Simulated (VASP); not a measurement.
# NbRh (P4/mmm) in VASP: a series of runs, part 2 of 2

VASP 6.6.1.

### Step 4. Single point, r2SCAN (strain +0.000 along x and y, -0.040 along z)

Input file POSCAR:

```
NbRh
1.0
    2.8420000000      0.0000000000      0.0000000000
    0.0000000000      2.8420000000      0.0000000000
    0.0000000000      0.0000000000      3.6566400000
Nb Rh
1 1
Direct
    0.0000000000      0.0000000000      0.0000000000
    0.5000000000      0.5000000000      0.5000000000
```

Input file INCAR.step1:

```
  ALGO = Normal
  EDIFF = 1E-4
  ENCUT = 520
  GGA = PE
  ISMEAR = 0
  LASPH = True
  LCHARG = False
  LREAL = False
  LWAVE = True
  NBANDS = 21
  NELM = 60
  PREC = Accurate
  SIGMA = 0.15
```

Input file INCAR.step2:

```
  ALGO = Normal
  EDIFF = 1E-6
  ENCUT = 520
  ISIF = 2
  ISMEAR = 0
  ISTART = 1
  LASPH = True
  LCHARG = True
  LELF = True
  LMIXTAU = True
  LREAL = False
  LVHAR = True
  LWAVE = False
  METAGGA = R2SCAN
  NBANDS = 21
  NELM = 60
  PREC = Accurate
  SIGMA = 0.15
```

Input file KPOINTS:

```
k-points
0
Gamma
  16 16 12
```

Potentials or basis: VASP PAW PBE potentials, release 64 (Nb_sv, Rh_pv).

Started as:

```
> cat potpaw_PBE.64/Nb_sv/POTCAR potpaw_PBE.64/Rh_pv/POTCAR > POTCAR
> cp INCAR.step1 INCAR
> mpirun -np 1 vasp_std > vasp.out
> cp INCAR.step2 INCAR
> mpirun -np 1 vasp_std > vasp.out
```

OUTCAR:

```text
EDIFF = 1E-6
   ENCUT = 520
   ISIF = 2
   ISMEAR = 0
   ISTART = 1
   LASPH = True
   LREAL = False
   METAGGA = R2SCAN
   NELM = 60
   PREC = Accurate

 ion  position               nearest neighbor table
   1  0.000  0.000  0.000-   2 2.72   2 2.72   2 2.72   2 2.72   2 2.72   2 2.72   2 2.72   2 2.72

   2  0.500  0.500  0.500-   1 2.72   1 2.72   1 2.72   1 2.72   1 2.72   1 2.72   1 2.72   1 2.72

  LATTYP: Found a simple tetragonal cell.
 ALAT       =     2.8420000000
 C/A-ratio  =     1.2866432090

  Lattice vectors:

 A1 = (   2.8420000000,   0.0000000000,   0.0000000000)
 A2 = (   0.0000000000,   2.8420000000,   0.0000000000)
 A3 = (   0.0000000000,   0.0000000000,   3.6566400000)

Analysis of symmetry for initial positions (statically):
=====================================================================
 Subroutine PRICEL returns:
 Original cell was already a primitive cell.

 Routine SETGRP: Setting up the symmetry group for a
 simple tetragonal supercell.

 Subroutine GETGRP returns: Found 16 space group operations
 (whereof 16 operations were pure point group operations)
 out of a pool of 16 trial point group operations.

The static configuration has the point symmetry D_4h.

Analysis of symmetry for dynamics (positions and initial velocities):
=====================================================================
 Subroutine PRICEL returns:
 Original cell was already a primitive cell.

 Routine SETGRP: Setting up the symmetry group for a
 simple tetragonal supercell.

 Subroutine GETGRP returns: Found 16 space group operations
 (whereof 16 operations were pure point group operations)
 out of a pool of 16 trial point group operations.

The dynamic configuration has the point symmetry D_4h.

 Subroutine INISYM returns: Found 16 space group operations
 (whereof 16 operations are pure point group operations),
 and found     1 'primitive' translations

[... 109 lines left out ...]
   ISMEAR =     0;   SIGMA  =   0.15  broadening in eV -4-tet -1-fermi 0-gaus
   EFERMI_NEDOS =   21; number of points for ismear=-14 and -15
   IALGO  =     38    algorithm
   IMIX   =      4    mixing-type and parameters
     AMIX     =   0.40;   BMIX     =  1.00
     AMIX_MAG =   1.60;   BMIX_MAG =  1.00
  volume/ion in A,a.u.               =      14.77        99.65
  Fermi-wavevector in a.u.,A,eV,Ry     =   1.608239  3.039132 35.190575  2.586434
  Thomas-Fermi vector in A             =   2.704141
   LORBIT       =      0    0 simple, 1 ext, 2 COOP (PROOUT), +10 PAW based schemes
   METAGGA = R2SCAN    functional components
   LHFCALC =     F    Hartree Fock is set to
   AEXX    =    0.0000 exact exchange contribution
   IVDW    =     0    specifies the selected vdW correction
   LEPSILON=     F    determine dielectric tensor
   LRPA    =     F    only Hartree local field effects (RPA)
 non-spin polarized calculation
 Gauss-broadening in eV      SIGMA  =   0.15
  energy-cutoff  :      520.00
  volume of cell :       29.53
 maximum number of plane-waves:       816
 NGX is ok and might be reduce to    24
   NGX = 11   NGY = 11   NGZ = 13

 number of electron      28.0000000 magnetization

 Free energy of the ion-electron system (eV)
  ---------------------------------------------------
  ext. energy  EPLUGINS =         0.00000000
  ---------------------------------------------------
  free energy    TOTEN  =       -49.78091373 eV

  energy without entropy =      -49.76290743  energy(sigma->0) =      -49.77191058

 E-fermi :  12.8796     XC(G=0): -14.8115

 val. band max:       12.8781875543   @ k =   0.4375   0.1875   0.1667
 cond. band min:      12.8817684443   @ k =   0.1875   0.1875   0.2500
 fundamental gap:      0.0035808900
 Fermi energy:        12.8796038170

 k-point     1 :       0.0000    0.0000    0.0000
  band No.  band energies     occupation
      1     -43.9066      2.00000
      2     -35.3030      2.00000
      3     -35.1005      2.00000
      4     -35.1005      2.00000
      5     -19.2631      2.00000
      6     -18.7111      2.00000
[... 565 lines left out ...]
     20      26.5357      0.00000
     21      29.3352      0.00000

 [... further k-points ...]

------------------------ aborting loop because EDIFF is reached ----------------------------------------

  FORCE on cell =-STRESS in cart. coord.  units (eV):
  Direction    XX          YY          ZZ          XY          YZ          ZX
  --------------------------------------------------------------------------------------
  -------------------------------------------------------------------------------------
  Total        2.3379381      2.3379381      4.4379474      0.0000000      0.0000000      0.0000000
  in kB      126.8274441    126.8274441    240.7478268      0.0000000      0.0000000      0.0000000
  external PRESSURE =     164.8009050 kB  Pullay stress =       0.0000000 kB

 VOLUME and BASIS-vectors are now :
 -----------------------------------------------------------------------------
  energy-cutoff  :      520.00
  volume of cell :       29.53
      direct lattice vectors                 reciprocal lattice vectors
     2.842000000  0.000000000  0.000000000     0.351864884  0.000000000  0.000000000
     0.000000000  2.842000000  0.000000000     0.000000000  0.351864884  0.000000000
     0.000000000  0.000000000  3.656640000     0.000000000  0.000000000  0.273475103

 POSITION                                       TOTAL-FORCE (eV/Angst)
 -----------------------------------------------------------------------------------
      0.00000      0.00000      0.00000         0.000000      0.000000      0.000000
      1.42100      1.42100      1.82832         0.000000      0.000000      0.000000
 -----------------------------------------------------------------------------------
    total drift:                                0.000000      0.000000     -0.000000

  FREE ENERGIE OF THE ION-ELECTRON SYSTEM (eV)
  ---------------------------------------------------
  free  energy   TOTEN  =       -49.7809137346 eV

  energy  without entropy=      -49.7629074265  energy(sigma->0) =      -49.77191058
```

OSZICAR.step1:

```text
N       E                     dE             d eps       ncg     rms          rms(c)
DAV:   1     0.319062876779E+03    0.31906E+03   -0.16917E+04 13238   0.149E+03
DAV:   2    -0.753353821369E+01   -0.32660E+03   -0.31816E+03 14112   0.517E+02
DAV:   3    -0.185491743492E+02   -0.11016E+02   -0.10560E+02 19483   0.910E+01
DAV:   4    -0.190886035195E+02   -0.53943E+00   -0.53586E+00 19036   0.158E+01
DAV:   5    -0.191037197230E+02   -0.15116E-01   -0.15110E-01 19129   0.240E+00    0.119E+01
DAV:   6    -0.182723916328E+02    0.83133E+00   -0.18120E+00 17772   0.132E+01    0.383E+00
DAV:   7    -0.182335361527E+02    0.38855E-01   -0.82118E-01 20943   0.685E+00    0.265E+00
DAV:   8    -0.181706032238E+02    0.62933E-01   -0.30059E-01 15306   0.398E+00    0.108E+00
DAV:   9    -0.181739576433E+02   -0.33544E-02   -0.21909E-02 15762   0.148E+00    0.106E-01
DAV:  10    -0.181737093677E+02    0.24828E-03   -0.13115E-03 18239   0.348E-01    0.542E-02
DAV:  11    -0.181737310498E+02   -0.21682E-04   -0.46649E-05 10637   0.780E-02
   1 F= -.18173731E+02 E0= -.18164278E+02  d E =-.189063E-01
```

Wall time 5.5 min (1 thread of AMD EPYC 7R13, shared host); peak memory 0.3 GiB.

Results:

```yaml
Free_energy: -49.7809 eV
Pressure: 16.5 GPa
Band_gap_on_the_k_mesh: zero (bands 14 and 15 overlap by 4.88 eV)
```

Stress tensor (GPa, compression positive):
```
12.68  0.00  0.00
 0.00 12.68  0.00
 0.00  0.00 24.07
```

Caveat: the cell differs from its parent crystal (strain +0.000 along x and y, -0.040 along z); the stress differs along the axes, from 13 to 24 GPa; the PAW data sets were made with another functional, which shifts forces and pressure a little.

### Step 5. Single point, r2SCAN (strain -0.040 along x and y, +0.080 along z)

Input file POSCAR:

```
NbRh
1.0
    2.7283200000      0.0000000000      0.0000000000
    0.0000000000      2.7283200000      0.0000000000
    0.0000000000      0.0000000000      4.1137200000
Nb Rh
1 1
Direct
    0.0000000000      0.0000000000      0.0000000000
    0.5000000000      0.5000000000      0.5000000000
```

Input file INCAR.step1:

```
ALGO     = Normal         # electronic algorithm
EDIFF    = 1E-4           # SCF threshold, eV
ENCUT    = 520            # plane-wave cutoff, eV
GGA      = PE             # functional
ISMEAR   = 0              # smearing method
LASPH    = True           # aspherical terms in the spheres
LCHARG   = False          # write CHGCAR
LREAL    = False          # projectors in reciprocal space
LWAVE    = True           # write WAVECAR
NBANDS   = 21             # bands
NELM     = 60             # most SCF steps
PREC     = Accurate       # precision mode
SIGMA    = 0.15           # smearing width, eV
```

Input file INCAR.step2:

```
ALGO     = Normal         # electronic algorithm
EDIFF    = 1E-7           # SCF threshold, eV
ENCUT    = 520            # plane-wave cutoff, eV
ISIF     = 2              # what is computed and relaxed
ISMEAR   = 0              # smearing method
ISTART   = 1            
LASPH    = True           # aspherical terms in the spheres
LCHARG   = True           # write CHGCAR
LELF     = True           # ELF
LMIXTAU  = True         
LREAL    = False          # projectors in reciprocal space
LVHAR    = True         
LWAVE    = False          # write WAVECAR
METAGGA  = R2SCAN         # meta-GGA
NBANDS   = 21             # bands
NELM     = 60             # most SCF steps
PREC     = Accurate       # precision mode
SIGMA    = 0.15           # smearing width, eV
```

KPOINTS is that of step 4.

Potentials or basis: VASP PAW PBE potentials, release 64 (Nb_sv, Rh_pv).

Started as:

```
> cat potpaw_PBE.64/Nb_sv/POTCAR potpaw_PBE.64/Rh_pv/POTCAR > POTCAR
> cp INCAR.step1 INCAR
> mpirun -np 1 vasp_std > vasp.out
> cp INCAR.step2 INCAR
> mpirun -np 1 vasp_std > vasp.out
```

OUTCAR:

```text
EDIFF = 1E-7
   ENCUT = 520
   ISIF = 2
   ISMEAR = 0
   ISTART = 1
   LASPH = True
   LREAL = False
   METAGGA = R2SCAN
   NELM = 60
   PREC = Accurate

 ion  position               nearest neighbor table
   1  0.000  0.000  0.000-   2 2.82   2 2.82   2 2.82   2 2.82   2 2.82   2 2.82   2 2.82   2 2.82

   2  0.500  0.500  0.500-   1 2.82   1 2.82   1 2.82   1 2.82   1 2.82   1 2.82   1 2.82   1 2.82

  LATTYP: Found a simple tetragonal cell.
 ALAT       =     2.7283200000
 C/A-ratio  =     1.5077850106

  Lattice vectors:

 A1 = (   2.7283200000,   0.0000000000,   0.0000000000)
 A2 = (   0.0000000000,   2.7283200000,   0.0000000000)
 A3 = (   0.0000000000,   0.0000000000,   4.1137200000)

Analysis of symmetry for initial positions (statically):
=====================================================================
 Subroutine PRICEL returns:
 Original cell was already a primitive cell.

 Routine SETGRP: Setting up the symmetry group for a
 simple tetragonal supercell.

 Subroutine GETGRP returns: Found 16 space group operations
 (whereof 16 operations were pure point group operations)
[... 160 lines left out ...]
  free energy    TOTEN  =       -49.73360048 eV

  energy without entropy =      -49.71100517  energy(sigma->0) =      -49.72230282

 E-fermi :  11.9761     XC(G=0): -14.5566

 val. band max:       11.9747631241   @ k =   0.3750   0.1250   0.1667
 cond. band min:      11.9794390853   @ k =   0.0000   0.0000   0.1667
 fundamental gap:      0.0046759612
 Fermi energy:        11.9761049256

 k-point     1 :       0.0000    0.0000    0.0000
  band No.  band energies     occupation
      1     -44.6577      2.00000
      2     -35.7743      2.00000
      3     -35.4447      2.00000
      4     -35.4447      2.00000
      5     -20.0155      2.00000
      6     -19.2239      2.00000
[... 565 lines left out ...]
     20      24.1879      0.00000
     21      26.6921      0.00000

 [... further k-points ...]

------------------------ aborting loop because EDIFF is reached ----------------------------------------

  FORCE on cell =-STRESS in cart. coord.  units (eV):
  Direction    XX          YY          ZZ          XY          YZ          ZX
  --------------------------------------------------------------------------------------
  -------------------------------------------------------------------------------------
  Total        2.3490486      2.3490486     -1.7696595      0.0000000      0.0000000      0.0000000
  in kB      122.9071754    122.9071754    -92.5923154      0.0000000      0.0000000      0.0000000
  external PRESSURE =      51.0740118 kB  Pullay stress =       0.0000000 kB

 VOLUME and BASIS-vectors are now :
 -----------------------------------------------------------------------------
  energy-cutoff  :      520.00
  volume of cell :       30.62
      direct lattice vectors                 reciprocal lattice vectors
     2.728320000  0.000000000  0.000000000     0.366525921  0.000000000  0.000000000
     0.000000000  2.728320000  0.000000000     0.000000000  0.366525921  0.000000000
     0.000000000  0.000000000  4.113720000     0.000000000  0.000000000  0.243088980

 POSITION                                       TOTAL-FORCE (eV/Angst)
 -----------------------------------------------------------------------------------
      0.00000      0.00000      0.00000         0.000000      0.000000      0.000000
      1.36416      1.36416      2.05686         0.000000      0.000000      0.000000
 -----------------------------------------------------------------------------------
    total drift:                               -0.000000      0.000000      0.000000

  FREE ENERGIE OF THE ION-ELECTRON SYSTEM (eV)
  ---------------------------------------------------
  free  energy   TOTEN  =       -49.7336004815 eV

  energy  without entropy=      -49.7110051659  energy(sigma->0) =      -49.72230282
```

OUTCAR.step1:

```text
EDIFF = 1E-4
   ENCUT = 520
   GGA = PE
   ISMEAR = 0
   LASPH = True
[... 798 lines left out ...]
 -----------------------------------------------------------------------------------
      0.00000      0.00000      0.00000         0.000000      0.000000      0.000000
      1.36416      1.36416      2.05686         0.000000      0.000000      0.000000
 -----------------------------------------------------------------------------------
    total drift:                               -0.000000      0.000000      0.000000

  FREE ENERGIE OF THE ION-ELECTRON SYSTEM (eV)
  ---------------------------------------------------
  free  energy   TOTEN  =       -18.1586514130 eV

  energy  without entropy=      -18.1344478297  energy(sigma->0) =      -18.14654962
```

Wall time 6.2 min (1 thread of AMD EPYC 7R13, shared host); peak memory 0.3 GiB.

What came out:

```
Free energy            : -49.7336 eV
Pressure               : 5.1 GPa
Band gap on the k mesh : zero (bands 14 and 15 overlap by 4.42 eV)
```

Stress tensor (GPa, compression positive):
```
12.29  0.00  0.00
 0.00 12.29  0.00
 0.00  0.00 -9.26
```

Caveat: the cell differs from its parent crystal (strain -0.040 along x and y, +0.080 along z); the stress differs along the axes, from -9 to 12 GPa; the PAW data sets were made with another functional, which shifts forces and pressure a little.

### Step 6. Single point, r2SCAN (strain +0.040 along x and y, -0.080 along z)

Input file POSCAR:

```
NbRh
1.0
    2.9556800000      0.0000000000      0.0000000000
    0.0000000000      2.9556800000      0.0000000000
    0.0000000000      0.0000000000      3.5042800000
Nb Rh
1 1
Direct
    0.0000000000      0.0000000000      0.0000000000
    0.5000000000      0.5000000000      0.5000000000
```

Input file INCAR.step1:

```
PREC = Accurate ; ENCUT = 520
ISMEAR = 0 ; SIGMA = 0.15
LREAL = F ; LASPH = T
NELM = 100 ; NBANDS = 21
GGA = PE ; ALGO = Normal
EDIFF = 1E-4 ; LWAVE = T
LCHARG = F
```

Input file INCAR.step2:

```
PREC = Accurate ; ENCUT = 520
EDIFF = 1E-6 ; ISMEAR = 0
SIGMA = 0.15 ; LREAL = F
LASPH = T ; NELM = 100
ALGO = Normal ; ISIF = 2
LWAVE = F ; LCHARG = F
METAGGA = R2SCAN ; LMIXTAU = T
NBANDS = 21 ; ISTART = 1
```

Input file KPOINTS:

```
Automatic mesh
0
Gamma
  16 16 12
```

Potentials or basis: VASP PAW PBE potentials, release 64 (Nb_sv, Rh_pv).

Started as:

```
> cat potpaw_PBE.64/Nb_sv/POTCAR potpaw_PBE.64/Rh_pv/POTCAR > POTCAR
> cp INCAR.step1 INCAR
> mpirun -np 1 vasp_std > vasp.out
> cp INCAR.step2 INCAR
> mpirun -np 1 vasp_std > vasp.out
```

OUTCAR:

```text
PREC = Accurate
   ENCUT = 520
   EDIFF = 1E-6
   ISMEAR = 0
   LREAL = F
   LASPH = T
   NELM = 100
   ISIF = 2
   METAGGA = R2SCAN
   ISTART = 1

 ion  position               nearest neighbor table
   1  0.000  0.000  0.000-   2 2.73   2 2.73   2 2.73   2 2.73   2 2.73   2 2.73   2 2.73   2 2.73

   2  0.500  0.500  0.500-   1 2.73   1 2.73   1 2.73   1 2.73   1 2.73   1 2.73   1 2.73   1 2.73

  LATTYP: Found a simple tetragonal cell.
 ALAT       =     2.9556800000
[... 767 lines left out ...]

------------------------ aborting loop because EDIFF is reached ----------------------------------------

  FORCE on cell =-STRESS in cart. coord.  units (eV):
  Direction    XX          YY          ZZ          XY          YZ          ZX
  --------------------------------------------------------------------------------------
  -------------------------------------------------------------------------------------
  Total        0.2439560      0.2439560      4.3179781      0.0000000     -0.0000000      0.0000000
  in kB       12.7675784     12.7675784    225.9838422      0.0000000     -0.0000000      0.0000000
  external PRESSURE =      83.8396663 kB  Pullay stress =       0.0000000 kB

 VOLUME and BASIS-vectors are now :
 -----------------------------------------------------------------------------
  energy-cutoff  :      520.00
  volume of cell :       30.61
      direct lattice vectors                 reciprocal lattice vectors
     2.955680000  0.000000000  0.000000000     0.338331619  0.000000000  0.000000000
     0.000000000  2.955680000  0.000000000     0.000000000  0.338331619  0.000000000
     0.000000000  0.000000000  3.504280000     0.000000000  0.000000000  0.285365325

 POSITION                                       TOTAL-FORCE (eV/Angst)
 -----------------------------------------------------------------------------------
      0.00000      0.00000      0.00000         0.000000      0.000000      0.000000
      1.47784      1.47784      1.75214         0.000000      0.000000      0.000000
 -----------------------------------------------------------------------------------
    total drift:                                0.000000      0.000000     -0.000000

  FREE ENERGIE OF THE ION-ELECTRON SYSTEM (eV)
  ---------------------------------------------------
  free  energy   TOTEN  =       -49.6847119070 eV

  energy  without entropy=      -49.6608613743  energy(sigma->0) =      -49.67278664
```

It took 5.4 min on 1 thread of AMD EPYC 7R13, shared host; peak memory 0.31 GiB.

Results:

```
Free energy            : -49.6847 eV
Pressure               : 8.4 GPa
Band gap on the k mesh : zero (bands 14 and 15 overlap by 3.71 eV)
```

Caveat: the cell differs from its parent crystal (strain +0.040 along x and y, -0.080 along z); the stress differs along the axes, from 1 to 23 GPa; the PAW data sets were made with another functional, which shifts forces and pressure a little.

### Step 7. Overview

```csv
cell,gap on the mesh (eV),pressure (GPa)
"a = 2.842, b = 2.842, c = 3.504 Å, 2 atoms",none,32.0
"a = 2.728, b = 2.728, c = 3.809 Å, 2 atoms",none,28.3
"a = 2.842, b = 2.842, c = 3.657 Å, 2 atoms",none,16.5
"a = 2.728, b = 2.728, c = 4.114 Å, 2 atoms",none,5.1
"a = 2.956, b = 2.956, c = 3.504 Å, 2 atoms",none,8.4
```

Alike in all rows: task single point; level r2SCAN; potentials or basis VASP PAW PBE potentials, release 64 (Nb_sv, Rh_pv); no spin polarisation; k mesh 16 × 16 × 12; cutoff (eV) 520; smearing gaussian 0.15 eV.

Caveats: the PAW data sets were made with another functional, which shifts forces and pressure a little; the stress differs along the axes, from 25 to 47 GPa (at least some runs); the stress differs along the axes, from 24 to 30 GPa (at least some runs); the stress differs along the axes, from 13 to 24 GPa (at least some runs); the stress differs along the axes, from -9 to 12 GPa (at least some runs); the stress differs along the axes, from 1 to 23 GPa (at least some runs).

Total energies depend on the potentials used, so only differences within one code and one set of settings carry meaning.
